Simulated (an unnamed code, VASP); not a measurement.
## Al34Ga20O81 (amorphous 37Ga2O3-63Al2O3 (mol %)): VASP beside the unnamed code

One calculation is typed for both programs; each brings its own data sets. How far apart do they land? Of the first pair: The structure shown is the start of the unnamed-code relaxation below; VASP solves that cell, so the two are compared at the walk's first step.

Method: plane waves, with VASP 6.6.1 beside it; PBE, in the unnamed code.

## 1. Set-up

The cell holds 135 atoms: 20 Ga, 34 Al and 81 O. Its edges and angles: a = 11.005 Å, b = 11.287 Å, c = 10.899 Å, α = 90.5°, β = 90.8°, γ = 91.3°. As first built, before any earlier steps moved the atoms or strained the cell (in the runner's words): 135 atoms (20 Fe, 34 Al, 81 O) placed at random at 3.55 g/cm^3, melted at 5000 K for 10 ps at fixed volume with the Morse and Coulomb pair potential with partial charges (Pedone, Malavasi, Menziani, Cormack and Segre, J. Phys. Chem. B 110, 11780 (2006)). Quenched from 5000 K to 300 K at 50 K/ps and fixed volume, held 10 ps at zero pressure, then minimised at fixed cell. Then Fe was replaced by Ga and the cell scaled by 1.006 (the potential has no terms for the new elements, so the cell is a start for a DFT relaxation).

## 2. The unnamed code: relaxation, PBE

The unnamed code runs on its PAW soft_1 files.

The two programs are compared at the cell with which this relaxation starts, whose forces are those of its first step.

input.yaml

```yaml
crystal:
  lattice:
    - [11.00397, -0.12211, -0.07205]
    - [-0.12211, 11.28606, -0.05144]
    - [-0.07205, -0.05144, 10.89834]
  atoms:
    - { symbol: Ga, position: [0.68021, 0.83479, 0.45354] }
    - { symbol: Ga, position: [0.24809, 0.6375, 0.34681] }
    - { symbol: Ga, position: [0.31527, 0.20717, 0.38412] }
    - { symbol: Ga, position: [0.58083, 0.62081, 0.82268] }
    - { symbol: Ga, position: [0.09809, 0.40494, 0.69892] }
    - { symbol: Ga, position: [0.85645, 0.40468, 0.84763] }
    - { symbol: Ga, position: [0.2269, 0.77227, 0.12696] }
    - { symbol: Ga, position: [0.52546, 0.90638, 0.7697] }
    - { symbol: Ga, position: [0.75709, 0.52153, 0.3295] }
    - { symbol: Ga, position: [0.45425, 0.58634, 0.08491] }
    - { symbol: Ga, position: [0.14676, 0.46605, 0.16148] }
    - { symbol: Ga, position: [0.38379, 0.78069, 0.52649] }
    - { symbol: Ga, position: [0.38516, 0.5205, 0.64455] }
    - { symbol: Ga, position: [0.86305, 0.13241, 0.00267] }
    - { symbol: Ga, position: [0.43239, 0.88264, 0.01186] }
    - { symbol: Ga, position: [0.95927, 0.64895, 0.20592] }
    - { symbol: Ga, position: [0.87665, 0.70784, 0.74051] }
    - { symbol: Ga, position: [0.717, 0.93335, 0.95465] }
    - { symbol: Ga, position: [0.31967, 0.43165, 0.88811] }
    - { symbol: Ga, position: [0.32256, 0.20976, 0.13409] }
    - { symbol: Al, position: [0.9514, 0.82486, 0.00706] }
    - { symbol: Al, position: [0.14639, 0.88535, 0.47726] }
    - { symbol: Al, position: [0.84852, 0.38458, 0.13395] }
    - { symbol: Al, position: [0.07928, 0.58583, 0.91792] }
    - { symbol: Al, position: [0.3276, 0.72007, 0.84415] }
    - { symbol: Al, position: [0.43468, 0.29764, 0.59564] }
    - { symbol: Al, position: [0.17788, 0.99908, 0.01805] }
    - { symbol: Al, position: [0.73511, 0.01898, 0.6543] }
    - { symbol: Al, position: [0.01221, 0.94968, 0.23951] }
    - { symbol: Al, position: [0.67558, 0.60225, 0.55649] }
[... 99 atom lines left out ...]
    - { symbol: O, position: [0.95875, 0.66227, 0.99431] }
    - { symbol: O, position: [0.3054, 0.88084, 0.8668] }
    - { symbol: O, position: [0.80311, 0.36631, 0.28658] }
    - { symbol: O, position: [0.20045, 0.26844, 0.49056] }
    - { symbol: O, position: [0.90301, 0.62149, 0.36845] }
    - { symbol: O, position: [0.59203, 0.2902, 0.61014] }
kpoints:
  mp_grid: { grid: [1, 1, 1] }
hamiltonian:
  xc: pbe
  pseudopotentials: { kind: paw, paw: { folder: soft_1 } }
scf:
  occupations: { method: fixed }
output:
  forces: true
  eigenvalues: true
  stress: true
relax:
  f_tol: 0.05
  max_steps: 70
```

The run is started by

```sh
$ dft run input.yaml --threads 4 --pin off --max-ram 8192MiB --backend cpu --events-out ev --progress --plain --runs-dir out
```

Numbers of over 12 decimals in the logs are rounded to 6 here.

The program printed:

```text
Warning: output.stress: scf.convergence.dr2_threshold = 1e-7 eV (the SCF's general default) is looser than the 1.08e-8 eV advised for a printed stress (1e-10 eV for each atom of the cell: 135, of which 108 are counted). What an SCF threshold leaves in a stress goes as its square root, and in the free energy as the threshold itself, and one threshold admits the most on a small cell: [figures from the program's tests c [...]
Engine: dft, aarch64-unknown-linux-gnu
Pseudopotentials: kind: paw
Pseudopotential: Ga, paw, valence charge 13, recommended cutoff 420 eV (normal), soft_1/Ga.paw
Pseudopotential: Al, paw, valence charge 3, recommended cutoff 420 eV (normal), soft_1/Al.paw
Pseudopotential: O, paw, valence charge 6, recommended cutoff 420 eV (normal), soft_1/O.paw
Functional definition: PBE
  parameter kappa = 0.804
  parameter beta = 0.066725
  exchange = pbe_x(kappa = kappa, mu = beta*pi^2/3)
  correlation = pbe_c(beta = beta)
Crystal: 135 atoms, lattice volume = 1353.230 Å³
Basis set: ecut = 420 eV, 26429 PW (Γ), exchange–correlation on 150×160×150 points (8 copies of the dense FFT grid, shifted against one another)
Bands: 559, of which v1, the nominal top of the filled ones, is band 424 counted from 1 (423 counted from 0)
Symmetry: 1 space group operations
Space group: P1 (ITA 1), of the structure as read, at distance tolerance 1.1e-4 Å
k-points: 1
Non-local potential: Ga, projectors of the file, l = 0: 2, l = 1: 2, l = 2: 3, l = 3: 1
Non-local potential: Al, projectors of the file, l = 0: 2, l = 1: 2, l = 2: 1
Non-local potential: O, projectors of the file, l = 0: 2, l = 1: 2, l = 2: 1
PAW form: soft (Blöchl's): semilocal exchange-correlation on the pseudo side does not see the compensation charge
PAW one-centre angular grid: Ga, 590 points (default); XC on 64 Gauss nodes
PAW one-centre angular grid: Al, 110 points (default); XC on 64 Gauss nodes
PAW one-centre angular grid: O, 110 points (default); XC on 64 Gauss nodes
Initial density: superposition of atomic densities (chi_scale 0.1, normalization cell, long waves 24 % of neutral atoms (reshape's long-wave potential 1.24 eV rms, cloud 1.88 Å wide))
Initial wavefunctions: pseudopotential atomic-orbital guess
Functional: x = pbe(κ = 0.804, μ = 0.219515), c = pbe(β = 0.066725)
SCF iter   1: F=—  HF=-140080.283827 eV  |F-HF|=—  |Δ(HF+E_count)|=         —  Δρ=1.34e-1  dr2=1.88e2  ethr=3.10e-3  ⟨swp⟩=4.0  Hψ=1771  notcnv=0  defer=131
preconditioner: auto → Resta (q_TF=auto, 2.524 Å⁻¹)  ε∞=3.5  [insulator: Δε(μ)=2.494 eV  Ē_g=18.730 eV  n_scr=370 (ndim 8)  ℏωp=29.4 eV  f_vac=0.001  ε∞_Penn≈3.5]
SCF iter   2: F=—  HF=-140027.785662 eV  |F-HF|=—  |Δ(HF+E_count)|=    5.25e1  Δρ=5.15e-2  dr2=2.52e1  ethr=3.10e-3  ⟨swp⟩=2.0  Hψ=1071  notcnv=0  defer=133
SCF iter   3: F=—  HF=-140019.726317 eV  |F-HF|=—  |Δ(HF+E_count)|=    8.06e0  Δρ=1.97e-2  dr2=4.91e0  ethr=2.97e-3  ⟨swp⟩=4.0  Hψ=779  notcnv=0  defer=132
SCF iter   4: F=—  HF=-140018.805906 eV  |F-HF|=—  |Δ(HF+E_count)|=   9.20e-1  Δρ=5.17e-3  dr2=2.28e-1  ethr=5.79e-4  ⟨swp⟩=2.0  Hψ=992  notcnv=0  defer=133
SCF iter   5: F=—  HF=-140018.980389 eV  |F-HF|=—  |Δ(HF+E_count)|=   1.74e-1  Δρ=3.73e-3  dr2=1.39e-1  ethr=2.69e-5  ⟨swp⟩=3.0  Hψ=858  notcnv=0  defer=133
SCF iter   6: F=—  HF=-140018.951642 eV  |F-HF|=—  |Δ(HF+E_count)|=   2.87e-2  Δρ=5.11e-4  dr2=3.67e-3  ethr=1.63e-5  ⟨swp⟩=3.0  Hψ=849  notcnv=0  defer=133
SCF iter   7: F=—  HF=-140018.953431 eV  |F-HF|=—  |Δ(HF+E_count)|=   1.79e-3  Δρ=4.00e-4  dr2=1.76e-3  ethr=4.33e-7  ⟨swp⟩=2.0  Hψ=973  notcnv=0  defer=133
SCF iter   8: F=—  HF=-140018.953738 eV  |F-HF|=—  |Δ(HF+E_count)|=   3.07e-4  Δρ=1.24e-4  dr2=2.09e-4  ethr=2.08e-7  ⟨swp⟩=2.0  Hψ=836  notcnv=0  defer=133
SCF iter   9: F=—  HF=-140018.953865 eV  |F-HF|=—  |Δ(HF+E_count)|=   1.28e-4  Δρ=6.02e-5  dr2=4.06e-5  ethr=2.46e-8  ⟨swp⟩=2.0  Hψ=836  notcnv=0  defer=133
[...]
- { symbol: Al, position: [0.025445, 0.943318, 0.219311] }
    - { symbol: Al, position: [0.662140, 0.596964, 0.549229] }
    - { symbol: Al, position: [0.492577, 0.660957, 0.311519] }
    - { symbol: Al, position: [0.927449, 0.982703, 0.456394] }
    - { symbol: Al, position: [0.612106, 0.241094, 0.207785] }
    - { symbol: Al, position: [0.647800, 0.211411, 0.477886] }
    - { symbol: Al, position: [0.860915, 0.200569, 0.310062] }
    - { symbol: Al, position: [0.159203, 0.691794, 0.659625] }
    - { symbol: Al, position: [0.096828, 0.364966, 0.415936] }
    - { symbol: Al, position: [0.774607, 0.615997, 0.996306] }
    - { symbol: Al, position: [0.898132, 0.204073, 0.733258] }
    - { symbol: Al, position: [0.538349, 0.119804, 0.973213] }
    - { symbol: Al, position: [0.931607, 0.698662, 0.491955] }
    - { symbol: Al, position: [0.466164, 0.416502, 0.335100] }
    - { symbol: Al, position: [0.140138, 0.154023, 0.583454] }
    - { symbol: Al, position: [0.279453, 0.943905, 0.716783] }
    - { symbol: Al, position: [0.328649, 0.947557, 0.300071] }
    - { symbol: Al, position: [0.582711, 0.385257, 0.970417] }
    - { symbol: Al, position: [0.627991, 0.991278, 0.269012] }
    - { symbol: Al, position: [0.066875, 0.196866, 0.181262] }
    - { symbol: Al, position: [0.194975, 0.173350, 0.845100] }
    - { symbol: Al, position: [0.471452, 0.011565, 0.523906] }
    - { symbol: Al, position: [0.021305, 0.951759, 0.765400] }
    - { symbol: Al, position: [0.712482, 0.781150, 0.172334] }
    - { symbol: Al, position: [0.634755, 0.270177, 0.758740] }
    - { symbol: Al, position: [0.851312, 0.375393, 0.529430] }
    - { symbol: O, position: [0.907571, 0.225974, 0.133956] }
    - { symbol: O, position: [4.020256150214299e-7, 0.492018, 0.810518] }
    - { symbol: O, position: [0.619671, 0.679983, 0.418670] }
    - { symbol: O, position: [0.739733, 0.477751, 0.492089] }
    - { symbol: O, position: [0.836708, 0.347428, 0.684941] }
    - { symbol: O, position: [0.090897, 0.055930, 0.122672] }
    - { symbol: O, position: [0.308181, 0.937359, 0.487470] }
    - { symbol: O, position: [0.320669, 0.769732, 0.680863] }
    - { symbol: O, position: [0.407902, 0.160082, 0.514563] }
    - { symbol: O, position: [0.093929, 0.047415, 0.876668] }
    - { symbol: O, position: [0.425747, 0.415523, 0.015612] }
    - { symbol: O, position: [0.365564, 0.318557, 0.256190] }
    - { symbol: O, position: [0.372512, 0.779261, 0.324364] }
    - { symbol: O, position: [0.572057, 0.287727, 0.356996] }
    - { symbol: O, position: [0.941520, 0.830481, 0.830519] }
    - { symbol: O, position: [0.178724, 0.724184, 0.488916] }
    - { symbol: O, position: [0.076741, 0.038857, 0.495588] }
    - { symbol: O, position: [0.128177, 0.883860, 0.661802] }
    - { symbol: O, position: [0.827978, 0.467512, 0.998005] }
    - { symbol: O, position: [0.757591, 0.780126, 0.00714657] }
    - { symbol: O, position: [0.534091, 0.853636, 0.557680] }
    - { symbol: O, position: [0.382930, 0.576164, 0.823453] }
    - { symbol: O, position: [0.922834, 0.042155, 0.306513] }
    - { symbol: O, position: [0.600477, 0.560007, 0.987509] }
[...]
- { symbol: O, position: [0.291082, 0.127867, 0.974520] }
    - { symbol: O, position: [0.707796, 0.129816, 0.270943] }
    - { symbol: O, position: [0.958161, 0.660552, 1.001737] }
    - { symbol: O, position: [0.284772, 0.895592, 0.874502] }
    - { symbol: O, position: [0.808407, 0.366284, 0.285173] }
    - { symbol: O, position: [0.201045, 0.268767, 0.490993] }
    - { symbol: O, position: [0.902166, 0.611597, 0.363248] }
    - { symbol: O, position: [0.592305, 0.292298, 0.606846] }
```

The job ended after 6.2 min (4 threads of Arm Neoverse V1, shared host; peak memory 2.2 GiB).

## 3. VASP: single point, PBE, start cell, pair 1

The same cell, functional and mesh now go to VASP, with its own data sets.

Lines of VASP's logs that name or quote its potential files are left out.

INCAR

```
SYSTEM = Al34Ga20O81
PREC = Accurate
ENCUT = 520
EDIFF = 1E-06
NELM = 120
ISMEAR = 0
SIGMA = 0.01
LREAL = Auto
ALGO = Normal
GGA = PE
NBANDS = 518
LORBIT = 11
LWAVE = .FALSE.
LCHARG = .FALSE.
ISIF = 2
LASPH = .TRUE.
GGA_COMPAT = .FALSE.
EFERMI = MIDGAP
```

POSCAR

```
Al34Ga20O81
1.0
   11.0039700000     -0.1221100000     -0.0720500000
   -0.1221100000     11.2860600000     -0.0514400000
   -0.0720500000     -0.0514400000     10.8983400000
Ga Al O
20 34 81
Direct
    0.6802103139      0.8347900562      0.4535416177
    0.2480861508      0.6374973882      0.3468113009
    0.3152656391      0.2071720536      0.3841201339
    0.5808341847      0.6208140395      0.8226834341
    0.0980922433      0.4049358792      0.6989227211
    0.8564533910      0.4046836046      0.8476267387
    0.2269043792      0.7722658052      0.1269618872
    0.5254590056      0.9063798451      0.7697028631
    0.7570925855      0.5215281442      0.3294975132
    0.4542465553      0.5863371161      0.0849110640
    0.1467600737      0.4660463728      0.1614784902
    0.3837946049      0.7806929977      0.5264940577
    0.3851608113      0.5204994161      0.6445500256
    0.8630486387      0.1324132773      0.0026695803
    0.4323924456      0.8826383638      0.0118602276
    0.9592701846      0.6489535818      0.2059210475
    0.8766462046      0.7078412936      0.7405140338
    0.7170006718      0.9333514098      0.9546473587
    0.3196661827      0.4316492088      0.8881110319
    0.3225631323      0.2097619225      0.1340874690
    0.9513959756      0.8248616702      0.0070633660
    0.1463923597      0.8853511725      0.4772644305
    0.8485221409      0.3845809221      0.1339487356
    0.0792779306      0.5858287688      0.9179239230
    0.3276043591      0.7200676670      0.8441509601
    0.4346759707      0.2976431281      0.5956438472
    0.1778810579      0.9990775806      0.0180494351
    0.7351128559      0.0189810812      0.6542960917
    0.0122066439      0.9496769292      0.2395071974
    0.6755776330      0.6022492180      0.5564934722
[... 99 atom lines left out ...]
    0.9587457929      0.6622700776      0.9943115013
    0.3053999767      0.8808371336      0.8668030480
    0.8031081580      0.3663110977      0.2865763947
    0.2004479832      0.2684383147      0.4905564282
    0.9030138875      0.6214941508      0.3684535268
    0.5920314506      0.2901967934      0.6101372860
```

KPOINTS

```
Automatic mesh
0
Gamma
1 1 1
0 0 0
```

PAW data sets: Ga_d, Al and O (PBE family, release 64).

The run is started by

```sh
$ export OMP_NUM_THREADS=3
$ mpirun -np 1 vasp_gam
```

The program printed:

```text
[banner, memory and clock lines left out]
running    1 mpi-ranks, on    1 nodes
[...]
Offloading initialized ...    1 GPUs detected
[...]
LDA part: xc-table for (Slater+PW92), standard interpolation
 POSCAR, INCAR and KPOINTS ok, starting setup
[...]
entering main loop
       N       E                     dE             d eps       ncg     rms          rms(c)
DAV:   1     0.224929936923E+05    0.22493E+05   -0.31682E+05  1060   0.265E+03
DAV:   2     0.509649394203E+04   -0.17396E+05   -0.16345E+05  1044   0.825E+02
DAV:   3    -0.352174012267E+03   -0.54487E+04   -0.50794E+04  1436   0.348E+02
DAV:   4    -0.101655543687E+04   -0.66438E+03   -0.65449E+03  1456   0.132E+02
[...]
DAV:  19    -0.910013178993E+03   -0.48458E-08   -0.10937E-05   952   0.210E-02    0.289E-03
DAV:  20    -0.910013179561E+03   -0.56769E-06   -0.10297E-05  1008   0.980E-03    0.159E-03
DAV:  21    -0.910013179999E+03   -0.43756E-06   -0.49087E-06   760   0.686E-03
   1 F= -.91001318E+03 E0= -.91001318E+03  d E =0.000000E+00
```

From OUTCAR (step 3):

```text
  FREE ENERGIE OF THE ION-ELECTRON SYSTEM (eV)
  ---------------------------------------------------
  free  energy   TOTEN  =      -910.0131799987 eV

  energy  without entropy=     -910.0131799987  energy(sigma->0) =     -910.01318000

[... 2 further parts left out ...]
[key lines of the parts left out:]
E-fermi :   6.4014
```

The run ends at a pressure of 13.21 GPa, with forces up to 0.78 eV/Å.

## 4. Differences

Known differences besides the potentials themselves: fixed occupations in the unnamed code, narrow Gaussian smearing in VASP; the cutoff is 420 eV in the unnamed code and 520 eV in VASP (PREC = Accurate, projectors in real space). Total energies have different zeros and are not compared.

Forces on 8 of the 135 atoms, those with the largest forces and the largest differences (eV/Å; atoms numbered as in POSCAR):

```
atom         unnamed x, y, z           VASP x, y, z
Ga13    0.082, 0.435, -0.346   0.088, 0.483, -0.399
 O67    0.529, -0.096, 0.285   0.579, -0.069, 0.322
O102   -0.084, -0.244, 0.673  -0.082, -0.292, 0.716
O105    0.080, -0.522, 0.296   0.118, -0.547, 0.307
O107   -0.053, 0.628, -0.168  -0.085, 0.639, -0.161
O109  -0.537, -0.302, -0.014  -0.562, -0.336, 0.017
O112    0.430, -0.091, 0.073   0.488, -0.119, 0.086
O132   -0.089, -0.275, 0.535  -0.084, -0.333, 0.550
```

The forces differ by 18 meV/Å r.m.s., which is 8.4 % of the r.m.s. force of 0.214 eV/Å (both taken over all components).

## 5. The unnamed code: relaxation, PBE

This run makes the geometry at which the two programs are then compared.

The structure compared here is the end of the unnamed-code relaxation.

This is the run of step 2 again, met here at its other cell.

(Continued in part 2 of 2.)

[Lines on the potential files, build, host, timing and source positions are cut from VASP's logs without a mark.]

[Logs are printed without paths, hosts, clocks, repeated set-up lines and the standing remarks that a program may print on its own settings, such as how far it seeks lower states.]

[Hosts, paths, dates, database ids (printed as entryN), source tags and the programs' standing remarks are cut or masked in the printed files.]

[VASP runs that did not converge can be left out without a line of their own.]
